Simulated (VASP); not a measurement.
Something may be wrong with this VASP 6.6.1 calculation of SrCd.

Contents of INCAR:

```
ALGO     = Normal         # electronic algorithm
EDIFF    = 1E-7           # SCF threshold, eV
EDIFFG   = -0.005         # ionic threshold
ENCUT    = 520            # plane-wave cutoff, eV
GGA      = 91             # functional
GGA_COMPAT= False        
IBRION   = 2              # ionic algorithm
ISIF     = 2              # what is computed and relaxed
ISMEAR   = 1              # smearing method
LASPH    = True           # aspherical terms in the spheres
LCHARG   = False          # write CHGCAR
LNONCOLLINEAR= True           # non-collinear magnetism
LORBIT   = 11             # projections on sites
LREAL    = False          # projectors in reciprocal space
LSORBIT  = True           # spin-orbit coupling
LWAVE    = False          # write WAVECAR
MAGMOM   = 0 0 0 0 0 0    # initial moments
NELM     = 92             # most SCF steps
NSW      = 30             # ionic steps
PREC     = Accurate       # precision mode
SIGMA    = 0.2            # smearing width, eV
```

The input KPOINTS:

```
k-points
0
Gamma
  2 2 2
```

Contents of POSCAR:

```
SrCd
1.0
    7.5645700000      0.0000000000      0.0000000000
    0.0000000000      7.5645700000      0.0000000000
    0.0000000000      0.0000000000      7.5645700000
Cd Sr
1 1
Direct
    0.0273350000      0.0041740000     -0.0070540000
    0.5010760000      0.4913750000      0.4946280000
```

Potentials or basis: VASP PAW PBE potentials, release 64 (Cd, Sr_sv).

The run is started by

```console
$ cat potpaw_PBE.64/Cd/POTCAR potpaw_PBE.64/Sr_sv/POTCAR > POTCAR
$ mpirun -np 1 vasp_ncl > vasp.out
```

OUTCAR:

```text
EDIFF = 1E-7
   EDIFFG = -0.005
   ENCUT = 520
   GGA = 91
   IBRION = 2
   ISIF = 2
   ISMEAR = 1
   LASPH = True
   LNONCOLLINEAR = True
   LORBIT = 11
   LREAL = False
   LSORBIT = True
   NELM = 92
   NSW = 30
   PREC = Accurate

 ion  position               nearest neighbor table
   1  0.027  0.004  0.993-
   2  0.501  0.491  0.495-

  LATTYP: Found a simple cubic cell.
 ALAT       =     7.5645700000
[... 246 lines left out ...]
    -0.0000000    -0.0000000    -0.0000002     0.0000000    -0.0000001
    -0.0000003    -0.0000001     0.0000000    -0.0000001     0.0000000
 l=   3
     0.0000000     0.0000000     0.0000000     0.0000000     0.0000000     0.0000000     0.0000000
     0.0000000     0.0000000     0.0000000     0.0000000     0.0000000     0.0000000     0.0000000
     0.0000000     0.0000000     0.0000000     0.0000000     0.0000000     0.0000000     0.0000000
     0.0000000     0.0000000     0.0000000     0.0000000     0.0000000     0.0000000     0.0000000
     0.0000000     0.0000000     0.0000000     0.0000000     0.0000000     0.0000000     0.0000000
     0.0000000     0.0000000     0.0000000     0.0000000     0.0000000     0.0000000     0.0000000
     0.0000000     0.0000000     0.0000000     0.0000000     0.0000000     0.0000000     0.0000000

 total charge

# of ion       s       p       d       tot
------------------------------------------
    1        0.779   0.002   9.518  10.299
    2        2.148   5.646   0.001   7.796
--------------------------------------------------
tot          2.927   5.649   9.519  18.095

 magnetization (x)

# of ion       s       p       d       tot
------------------------------------------
    1       -0.000  -0.000  -0.000  -0.000
    2        0.000   0.000  -0.000   0.000
--------------------------------------------------
tot          0.000   0.000  -0.000   0.000

 magnetization (y)

# of ion       s       p       d       tot
------------------------------------------
    1       -0.000   0.000  -0.000  -0.000
    2        0.000   0.000   0.000   0.000
--------------------------------------------------
tot          0.000   0.000  -0.000   0.000

 magnetization (z)

# of ion       s       p       d       tot
------------------------------------------
    1        0.000   0.000   0.000   0.000
    2        0.000  -0.000  -0.000  -0.000
--------------------------------------------------
tot          0.000  -0.000  -0.000   0.000
```

On the terminal:

```text
POSCAR found type information on POSCAR CdSr
[... 36 lines left out ...]

 soft stop encountered!  aborting job ...
 deleting file STOPCAR
```

Problem. What happened, and what is wrong with the input?

Solution. The calculation hadn't finished when its time ran out. The input holds a flaw that was put in on purpose: cell typed in bohr.

Run time: the PW91 relaxation with spin-orbit coupling behind this (2 atoms in its input) was stopped at its time limit after 5.9 min of wall time on one MPI rank of Intel Xeon Platinum 8375C (Ice Lake). The host was shared with other jobs.
